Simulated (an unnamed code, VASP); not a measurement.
# Al2O3: VASP beside the unnamed code, part 2 of 3

One calculation is typed for both programs; each brings its own data sets. How far apart do they land? Of the first pair: The two relaxations start from unlike cells of this crystal (the structure described is the unnamed code's start), so only their ends are compared.

VASP 6.6.1 and the unnamed code.

So far: Set-up; VASP: relaxation of cell and atoms, PBEsol, pair 1.

### 3. The unnamed code: relaxation of cell and atoms, PBEsol, pair 1

Level of this step: the unnamed code beside VASP: Kohn-Sham DFT, plane waves, PBEsol (unnamed code).

The unnamed code runs on its PAW soft_1 files.

Its own start cell and the same functional, mesh and smearing now go to the unnamed code.

input.yaml

```yaml
crystal:
  lattice:
    - [2.8625779424, 0.0, 0.0]
    - [-1.4312889712, 2.4790652184, 0.0]
    - [0.0, 0.0, 8.5204281321]
  atoms:
    - { symbol: Al, position: [0.0, 0.0, 0.1626926094] }
    - { symbol: Al, position: [0.0, 0.0, 0.8373073906] }
    - { symbol: O, position: [0.3333333333, 0.6666666667, 0.2423736157] }
    - { symbol: O, position: [0.6666666667, 0.3333333333, 0.0] }
    - { symbol: O, position: [0.3333333333, 0.6666666667, 0.7576263843] }
kpoints:
  mp_grid: { grid: [9, 9, 4] }
hamiltonian:
  xc: pbesol
  pseudopotentials: { kind: paw, paw: { folder: soft_1 }, xc_functional: pbe }
scf:
  occupations: { method: gaussian, width: 0.02 }
output:
  forces: true
  stress: true
  eigenvalues: true
  write_density: true
  write_potential: true
  elf: true
  volumetric_format: npy
basis:
  ecutwfc: 600.0
relax:
  adjacent_minimum: "off"
  f_tol: 0.005
  max_steps: 80
  cell: { stress_tol: 0.05 }
```

Run with:

```bash
> dft run input.yaml --threads 4 --pin off --max-ram 16384MiB --backend cpu --events-out ev --progress --plain --runs-dir out
```

Numbers of over 12 decimals in the logs are rounded to 6 here.

Log:

```text
Engine: dft, aarch64-unknown-linux-gnu
Pseudopotentials: kind: paw
Pseudopotential: Al, paw, valence charge 3, recommended cutoff 420 eV (normal), soft_1/Al.paw
Pseudopotential: O, paw, valence charge 6, recommended cutoff 420 eV (normal), soft_1/O.paw
Functional definition: PBEsol
  exchange = pbesol_x
  correlation = pbesol_c
Crystal: 5 atoms, lattice volume = 60.465 Å³
Basis set: ecut = 600 eV, 2027 PW (Γ), exchange–correlation on 48×48×144 points (8 copies of the dense FFT grid, shifted against one another)
Bands: 17, of which v1, the nominal top of the filled ones, is band 12 counted from 1 (11 counted from 0)
Symmetry: 12 space group operations
Space group: P-6m2 (ITA 187), of the structure as read, at distance tolerance 3.9e-5 Å
k-points: 36 of 324 (time reversal used)
Non-local potential: Al, projectors of the file, l = 0: 2, l = 1: 2, l = 2: 1
Non-local potential: O, projectors of the file, l = 0: 2, l = 1: 2, l = 2: 1
PAW form: soft (Blöchl's): semilocal exchange-correlation on the pseudo side does not see the compensation charge
PAW frozen core: Al, regenerated for the run's functional, and the local potential with it (the file was generated under x = pbe(κ = 0.804, μ = 0.219515), c = pbe(β = 0.066725))
PAW frozen core: O, regenerated for the run's functional, and the local potential with it (the file was generated under x = pbe(κ = 0.804, μ = 0.219515), c = pbe(β = 0.066725))
PAW one-centre angular grid: Al, 110 points (default); XC on 64 Gauss nodes
PAW one-centre angular grid: O, 110 points (default); XC on 64 Gauss nodes
Initial density: superposition of atomic densities (chi_scale 0.1, normalization cell, long waves kept (reshape's long-wave potential 0.20 eV rms))
Initial wavefunctions: pseudopotential atomic-orbital guess
Functional: x = pbesol(κ = 0.804, μ = 0.123457), c = pbesol(β = 0.046)
SCF iter   1: F=—  HF=-2740.221867 eV  |F-HF|=—  |Δ(HF+E_count)|=         —  Δρ=1.03e-1  dr2=6.51e0  ethr=3.10e-3  ⟨swp⟩=7.4  Hψ=4124  notcnv=0
preconditioner: auto → none  [insulator: Δε(μ)=6.024 eV  Ē_g=17.238 eV  σ=0.020 eV  W_gap=1.00  n_scr=6 (ndim 8)  ℏωp=23.4 eV  f_vac=0.178  D(μ)=0.00/eV (n_scr^D=0)  ε∞_Penn≈2.8]
SCF iter   2: F=—  HF=-2738.588377 eV  |F-HF|=—  |Δ(HF+E_count)|=    1.63e0  Δρ=6.08e-2  dr2=1.08e0  ethr=3.10e-3  ⟨swp⟩=3.6  Hψ=1908  notcnv=0  defer=36
SCF iter   3: F=—  HF=-2738.310453 eV  |F-HF|=—  |Δ(HF+E_count)|=   2.78e-1  Δρ=1.76e-2  dr2=1.25e-1  ethr=3.10e-3  ⟨swp⟩=2.5  Hψ=1384  notcnv=0  defer=36
SCF iter   4: F=—  HF=-2738.310304 eV  |F-HF|=—  |Δ(HF+E_count)|=   1.49e-4  Δρ=1.19e-2  dr2=8.50e-2  ethr=5.21e-4  ⟨swp⟩=3.4  Hψ=1275  notcnv=0  defer=36
SCF iter   5: F=—  HF=-2738.291025 eV  |F-HF|=—  |Δ(HF+E_count)|=   1.93e-2  Δρ=1.21e-3  dr2=3.94e-4  ethr=3.54e-4  ⟨swp⟩=2.5  Hψ=1193  notcnv=0  defer=36
SCF iter   6: F=—  HF=-2738.291393 eV  |F-HF|=—  |Δ(HF+E_count)|=   3.68e-4  Δρ=5.23e-4  dr2=7.26e-5  ethr=1.64e-6  ⟨swp⟩=2.5  Hψ=1181  notcnv=0  defer=36
SCF iter   7: F=—  HF=-2738.291399 eV  |F-HF|=—  |Δ(HF+E_count)|=   6.69e-6  Δρ=2.58e-4  dr2=2.03e-5  ethr=3.02e-7  ⟨swp⟩=2.1  Hψ=1012  notcnv=0  defer=36
SCF iter   8: F=—  HF=-2738.291394 eV  |F-HF|=—  |Δ(HF+E_count)|=   5.46e-6  Δρ=9.75e-5  dr2=2.84e-6  ethr=8.45e-8  ⟨swp⟩=2.7  Hψ=981  notcnv=0  defer=36
SCF iter   9: F=—  HF=-2738.291393 eV  |F-HF|=—  |Δ(HF+E_count)|=   7.83e-7  Δρ=2.40e-5  dr2=1.68e-7  ethr=1.18e-8  ⟨swp⟩=2.3  Hψ=907  notcnv=0  defer=36
SCF iter  10: F=-2738.291393 eV  HF=-2738.291393 eV  |F-HF|=2.44e-9  |Δ(HF+E_count)|=   5.40e-8  Δρ=3.12e-6  dr2=3.01e-9  ethr=4.17e-10  ⟨swp⟩=17.1  Hψ=5301  notcnv=0
SCF 1 converged in 10 iterations: F = -2738.291393 eV  dr2 = 3.01e-9
  greatest PAW one-centre occupation: 0.860 electrons in one spin orbital (limit 2), on the O atom at site 4 (counted from 0), in its partial waves of l = 0
relax step   1: F+E_penalty+E_count = -2738.29139314 eV  Δ(F+E_penalty+E_count) = +0.000e0 eV  max|allowed force component| = 3.702e-3 eV/Å  Δτ_max = 0.0000 Å  P = -0.039 GPa  Ω = 60.465 Å³  (10 SCF iters, dr2 threshold 1.00e-7 eV, accepted)
Initial density: handed on by an earlier stage of this run
Initial wavefunctions: pseudopotential atomic-orbital guess (no wavefunctions were taken with the density)
iter 1 solved again at ethr=2.66e-7 eV; its pass at ethr=3.10e-3 eV (dr2=6.38e-5 eV) is discarded
SCF iter   1: F=—  HF=-2738.291404 eV  |F-HF|=—  |Δ(HF+E_count)|=         —  Δρ=3.27e-6  dr2=3.78e-9  ethr=2.66e-7  ⟨swp⟩=3.7  Hψ=6145  notcnv=0
eigensolver tolerance schedule: the retry pair's looser diagonalisation over-reported the residual by 16884.25 of it (diagonalisation noise at an unbounded share of the residual, at the tolerance the schedule requests for it); recorded, not acted on — ethr = c·dr2/N_el stays at c = 1.0e-1
preconditioner: auto → none  [insulator: Δε(μ)=4.846 eV  Ē_g=16.150 eV  σ=0.020 eV  W_gap=1.00  n_scr=6 (ndim 8)  ℏωp=23.4 eV  f_vac=0.225  D(μ)=0.00/eV (n_scr^D=0)  ε∞_Penn≈3.1]
SCF iter   2: F=—  HF=-2738.291393 eV  |F-HF|=—  |Δ(HF+E_count)|=   1.10e-5  Δρ=1.40e-6  dr2=2.10e-9  ethr=1.58e-11  ⟨swp⟩=4.1  Hψ=1742  notcnv=0
SCF iter   3: F=—  HF=-2738.291393 eV  |F-HF|=—  |Δ(HF+E_count)|=  1.06e-10  Δρ=7.48e-7  dr2=1.30e-10  ethr=8.77e-12  ⟨swp⟩=2.4  Hψ=935  notcnv=0
SCF iter   4: F=-2738.291393 eV  HF=-2738.291393 eV  |F-HF|=5.46e-11  |Δ(HF+E_count)|=  2.76e-10  Δρ=2.28e-7  dr2=1.88e-11  ethr=1.00e-12  ⟨swp⟩=8.5  Hψ=3717  notcnv=0
SCF 2 converged in 4 iterations: F = -2738.291393 eV  dr2 = 1.88e-11
relax step   2: F+E_penalty+E_count = -2738.29139314 eV  Δ(F+E_penalty+E_count) = -1.478e-9 eV  max|allowed force component| = 3.710e-3 eV/Å  Δτ_max = 0.0000 Å  P = -0.039 GPa  Ω = 60.465 Å³  stress off target by 4.75e-2 GPa  SCF on the basis re-selected at this cell (its energy is not comparable with the rows above)  (4 SCF iters)
basis re-selected at this cell: Δ(F+E_penalty+E_count) = -1.478e-9 eV, ΔP = +0.000 GPa vs the last step (what re-selecting the basis moved, of the pressure what is left beyond the Pulay correction that the steps carried, after the strain that the cell walked since its last selection, with what the two solves' SCF thresholds leave and, on support functions, any second-order correction that the steps lacked; it is no m [...]
SCF converged after 4 iterations
Free energy (F): -2738.291393 eV
Harris-Foulkes:  -2738.291393 eV  (|F-HF|=5.46e-11)
Internal energy: -2738.291393 eV  (E = F + TS)
E sigma→0 (E₀):  -2738.291393 eV
Fermi energy:    5.315919 eV
--- Per-component energies (eV) ---
  E_band       = -79.233149
  E_kinetic    = 564.323480
  E_local      = -2045.704703  (includes V_loc(G=0)·N_el)
  E_nonlocal   = 177.291161
  E_hartree    = 849.990450
  E_xc         = -291.253024
  E_vxc        = -336.574850  (∫ρ·V_xc dr)
  E_paw        = -1385.796720  (= ΣΔE_a)
  E_vpaw       = -138.549638  (= ΣTr[D̂ρ^β])
  E_aug_tail   = 0.000588  (compensation charges beyond the density's cutoff)
  E_ewald      = -607.286768
  E_core_change = 0.144142  (= ΣΔE_core)
  E_smearing   = -0.000000  (= −TS)
  E_closure    = 0.000000  (closes the sum)
  Σ components = -2738.291393   (vs F -2738.291393, Δ=0.00e0)
--- Forces (eV/Å), atoms counted from 1 ---
  atom   1  Al    -0.00000000     0.00000000     0.00371041
  atom   2  Al     0.00000000     0.00000000    -0.00371041
  atom   3  O      0.00000000     0.00000000    -0.00363782
  atom   4  O     -0.00000000     0.00000000     0.00000000
  atom   5  O     -0.00000000     0.00000000     0.00363782
  max |Σ_I F_I| component: 5.55e-17 eV/Å
--- Stress (GPa, compression-positive) ---
       -0.047503       0.000000       0.000000
        0.000000      -0.047503       0.000000
        0.000000       0.000000      -0.021590
  P = ⅓ Tr σ = -0.0389 GPa (-0.389 kbar)
--- Band table (eV; the first three rows and the last of 36) ---
  k-point 0: bands = [... 8 lower, 1.6600, 2.2962, 2.2962, 2.6579, 7.7389, 10.4592, 11.0159, 12.7699, ... 1 higher]
  k-point 1: bands = [... 8 lower, 1.6597, 2.2963, 2.2963, 2.5921, 7.8434, 10.2833, 10.9817, 12.9899, ... 1 higher]
  k-point 2: bands = [... 8 lower, 1.6593, 2.2965, 2.2965, 2.5235, 7.9582, 10.1010, 10.9636, 13.1990, ... 1 higher]
  k-point 35: bands = [... 8 lower, -0.0142, 1.4935, 1.7322, 2.8500, 12.5000, 12.6053, 13.6021, 15.3376, ... 1 higher]
--- Relaxed structure (1 steps of the walk, 1 accepted, 1 SCFs on fresh bases) ---
  F+E_penalty+E_count = -2738.29139314 eV   max|allowed force component| = 3.710e-3 eV/Å   (the final SCF, on the basis selected at the relaxed cell)
  cell:  # Å, volume = 60.4654 Å³
    - [2.862578, 0.0, 0.0]
    - [-1.431289, 2.479065, 0.0]
    - [0.0, 0.0, 8.5204281321]
  atoms:
    - { symbol: Al, position: [-1.4802973661453342e-17, -2.3684757860264052e-17, 0.162693] }
    - { symbol: Al, position: [-1.4802973661453342e-17, -2.3684757860264052e-17, 0.837307] }
    - { symbol: O, position: [0.333333, 0.666667, 0.242374] }
    - { symbol: O, position: [0.666667, 0.333333, 0.0] }
    - { symbol: O, position: [0.333333, 0.666667, 0.757626] }
```

Elapsed: 4.3 s, on 4 threads of Arm Neoverse V1, shared host; peak memory 0.37 GiB.

### 4. Comparison

Known differences besides the potentials themselves: the unnamed code makes its cores anew for this functional, VASP keeps those of its PBE data sets; the unnamed code adds a Pulay correction to the stress that steers its cell, VASP none. Total energies have different zeros and are not compared.

Both answers:

```
                                         quantity  unnamed  VASP  difference
                                      volume (Å³)   60.47  54.68    +10.58 %
edge a after relaxation, in the typed setting (Å)   2.863  2.864     -0.05 %
edge c after relaxation, in the typed setting (Å)   8.520  7.697    +10.69 %
```

### 5. VASP: relaxation of cell and atoms, PBEsol, pair 2

The relaxed volume is the usual yardstick between codes: in a stiff, nearly cubic crystal its relative difference is about their pressure difference at one cell divided by the bulk modulus. Its start cell is another than that of the pair before, and may be another structure of the material.

INCAR

```
SYSTEM = Al2O3
PREC = Accurate
ENCUT = 600
EDIFF = 1E-07
NELM = 120
ISMEAR = 0
SIGMA = 0.02
LREAL = .FALSE.
ALGO = Normal
GGA = PS
NBANDS = 18
LORBIT = 11
LWAVE = .FALSE.
LCHARG = .FALSE.
ISIF = 3
IBRION = 2
NSW = 80
EDIFFG = -0.005
LASPH = .TRUE.
GGA_COMPAT = .FALSE.
NELMIN = 4
EFERMI = MIDGAP
KPAR = 2
```

POSCAR

```
Al2O3
1.0
    2.8638794599     -0.0000000043      0.0000000000
   -1.4319392372      2.4801926390      0.0000000000
    0.0000000000      0.0000000000      7.8065874399
Al O
2 3
Direct
    0.0000000000      0.0000000000      0.1776478856
    0.0000000000      0.0000000000      0.8223522215
    0.3333333333      0.6666666667      0.2642974569
    0.6666666667      0.3333333333      0.0000000536
    0.3333333333      0.6666666667      0.7357026503
```

KPOINTS

```
Automatic mesh
0
Gamma
9 9 2
0 0 0
```

PAW data sets: Al and O (PBE family, release 64).

Run with:

```bash
> mpirun -np 2 vasp_std
```

Log:

```text
[banner, memory and clock lines left out]
running    2 mpi-ranks, on    1 nodes
[...]
[... a notice as in an earlier step ...]

 LDA part: xc-table for (Slater+PW92), standard interpolation
 POSCAR, INCAR and KPOINTS ok, starting setup
[...]
entering main loop
       N       E                     dE             d eps       ncg     rms          rms(c)
DAV:   1     0.120381866626E+03    0.12038E+03   -0.13840E+04   864   0.137E+03
DAV:   2    -0.350883711014E+02   -0.15547E+03   -0.15147E+03  1074   0.274E+02
DAV:   3    -0.421625557324E+02   -0.70742E+01   -0.70571E+01  1122   0.636E+01
DAV:   4    -0.422243999011E+02   -0.61844E-01   -0.61827E-01  1144   0.633E+00
[...]
DAV:  14    -0.381476011058E+02    0.32570E-05   -0.11419E-05  1156   0.357E-02    0.448E-03
DAV:  15    -0.381476017605E+02   -0.65467E-06   -0.26756E-06   940   0.135E-02    0.147E-03
DAV:  16    -0.381476017939E+02   -0.33392E-07   -0.29051E-07   966   0.486E-03
   1 F= -.38147602E+02 E0= -.38147602E+02  d E =-.381476E+02
[... from here on, the cycles between the ionic steps are left out ...]
   2 F= -.38147613E+02 E0= -.38147613E+02  d E =-.110130E-04
   3 F= -.38147613E+02 E0= -.38147613E+02  d E =-.116424E-04
  11 F= -.38147643E+02 E0= -.38147643E+02  d E =-.642859E-05
  12 F= -.38147653E+02 E0= -.38147653E+02  d E =-.159912E-04
  13 F= -.38147672E+02 E0= -.38147672E+02  d E =-.345982E-04
  14 F= -.38147706E+02 E0= -.38147706E+02  d E =-.690799E-04
  15 F= -.38147773E+02 E0= -.38147773E+02  d E =-.136046E-03
  16 F= -.38147835E+02 E0= -.38147835E+02  d E =-.197599E-03
  17 F= -.38147836E+02 E0= -.38147836E+02  d E =-.155873E-05
  18 F= -.38147862E+02 E0= -.38147862E+02  d E =-.269155E-04
  19 F= -.38147861E+02 E0= -.38147861E+02  d E =-.268564E-04
  20 F= -.38147863E+02 E0= -.38147863E+02  d E =-.183483E-05
 trial-energy change:   -0.000002  1 .order   -0.000002   -0.000006    0.000002
 step:   0.6939(harm=  0.6939)  dis= 0.00063  next Energy=   -38.147864 (dE=-0.215E-05)
 reached required accuracy - stopping structural energy minimisation
```

From OUTCAR (step 5):

```text
  Total        0.0128620      0.0128620      0.0068996      0.0000000      0.0000000      0.0000000
  in kB        0.3761654      0.3761655      0.2017869      0.0000001      0.0000000      0.0000000
  external PRESSURE =       0.3180393 kB  Pullay stress =       0.0000000 kB

 POSITION                                       TOTAL-FORCE (eV/Angst)
 -----------------------------------------------------------------------------------
      0.00000      0.00000      1.38605         0.000000      0.000000      0.003031
      0.00000      0.00000      6.32682        -0.000000      0.000000     -0.003031
      0.00000      1.65343      2.06239         0.000000     -0.000000      0.000929
      1.43191      0.82672      0.00000         0.000000     -0.000000      0.000000
      0.00000      1.65343      5.65049        -0.000000     -0.000000     -0.000929
 -----------------------------------------------------------------------------------
    total drift:                                0.000024     -0.000013     -0.001620

  FREE ENERGIE OF THE ION-ELECTRON SYSTEM (eV)
  ---------------------------------------------------
  free  energy   TOTEN  =       -38.1478633057 eV

  energy  without entropy=      -38.1478633057  energy(sigma->0) =      -38.14786331

[... 1 part as in an earlier step ...]

[... 3 further parts left out ...]
[key lines of the parts left out:]
E-fermi :   5.2890
```

### 6. The unnamed code: relaxation of cell and atoms, PBEsol, pair 2

Its own start cell and the same functional, mesh and smearing now go to the unnamed code.

The two relaxations start from unlike cells of this crystal, so only their ends are compared.

input.yaml, the sections that differ from step 3:

```yaml
crystal:
  lattice:
    - [2.8843249483, 0.0, 0.0]
    - [-1.4421624742, 2.497898678, 0.0]
    - [0.0, 0.0, 9.33675446]
  atoms:
    - { symbol: Al, position: [0.0, 0.0, 0.14999233] }
    - { symbol: Al, position: [0.0, 0.0, 0.85000767] }
    - { symbol: O, position: [0.33333333, 0.66666667, 0.22231692] }
    - { symbol: O, position: [0.66666667, 0.33333333, 0.0] }
    - { symbol: O, position: [0.33333333, 0.66666667, 0.77768308] }
kpoints:
  mp_grid: { grid: [9, 9, 2] }
# hamiltonian, scf, output, basis, relax: as in step 3
```

Run with:

```bash
> dft run input.yaml --threads 4 --pin off --max-ram 16384MiB --backend cpu --events-out ev --progress --plain --runs-dir out
```

Log:

```text
[...]
Crystal: 5 atoms, lattice volume = 67.269 Å³
Basis set: ecut = 600 eV, 2233 PW (Γ), exchange–correlation on 48×48×150 points (8 copies of the dense FFT grid, shifted against one another)
Bands: 17, of which v1, the nominal top of the filled ones, is band 12 counted from 1 (11 counted from 0)
Symmetry: 12 space group operations
[...]
k-points: 24 of 162 (time reversal used)
[...]
- [2.862578, 2.864984890815939e-11, 0.0]
    - [-1.431289, 2.479065, 0.0]
    - [0.0, 0.0, 8.520428]
  atoms:
    - { symbol: Al, position: [3.700743422310362e-17, -4.2188474819950657e-17, 0.162693] }
    - { symbol: Al, position: [3.700743422310362e-17, -4.2188474819950657e-17, 0.837307] }
    - { symbol: O, position: [0.333333, 0.666667, 0.242374] }
    - { symbol: O, position: [0.666667, 0.333333, -1.4863610119842926e-19] }
    - { symbol: O, position: [0.333333, 0.666667, 0.757626] }
[key lines of the parts left out:]
SCF converged after 6 iterations
Free energy (F): -2738.291380 eV
Fermi energy:    5.315941 eV
P = ⅓ Tr σ = -0.0388 GPa (-0.388 kbar)
```

Wall time 29 s (4 threads of Arm Neoverse V1, shared host); peak memory 0.44 GiB.

### 7. Side by side

Both answers:

```csv
quantity,unnamed code,VASP,difference
volume (Å³),60.47,54.78,+10.37 %
"edge a after relaxation, in the typed setting (Å)",2.863,2.864,-0.04 %
"edge c after relaxation, in the typed setting (Å)",8.520,7.713,+10.47 %
```

(Part 2 of 3 ends here.)

[Lines on the potential files, build, host, timing and source positions are cut from VASP's logs without a mark.]

[Logs are printed without paths, hosts, clocks, repeated set-up lines and the standing remarks that a program may print on its own settings, such as how far it seeks lower states.]

[Hosts, paths, dates, database ids (printed as entryN), source tags and the programs' standing remarks are cut or masked in the printed files.]

[VASP runs that did not converge can be left out without a line of their own.]
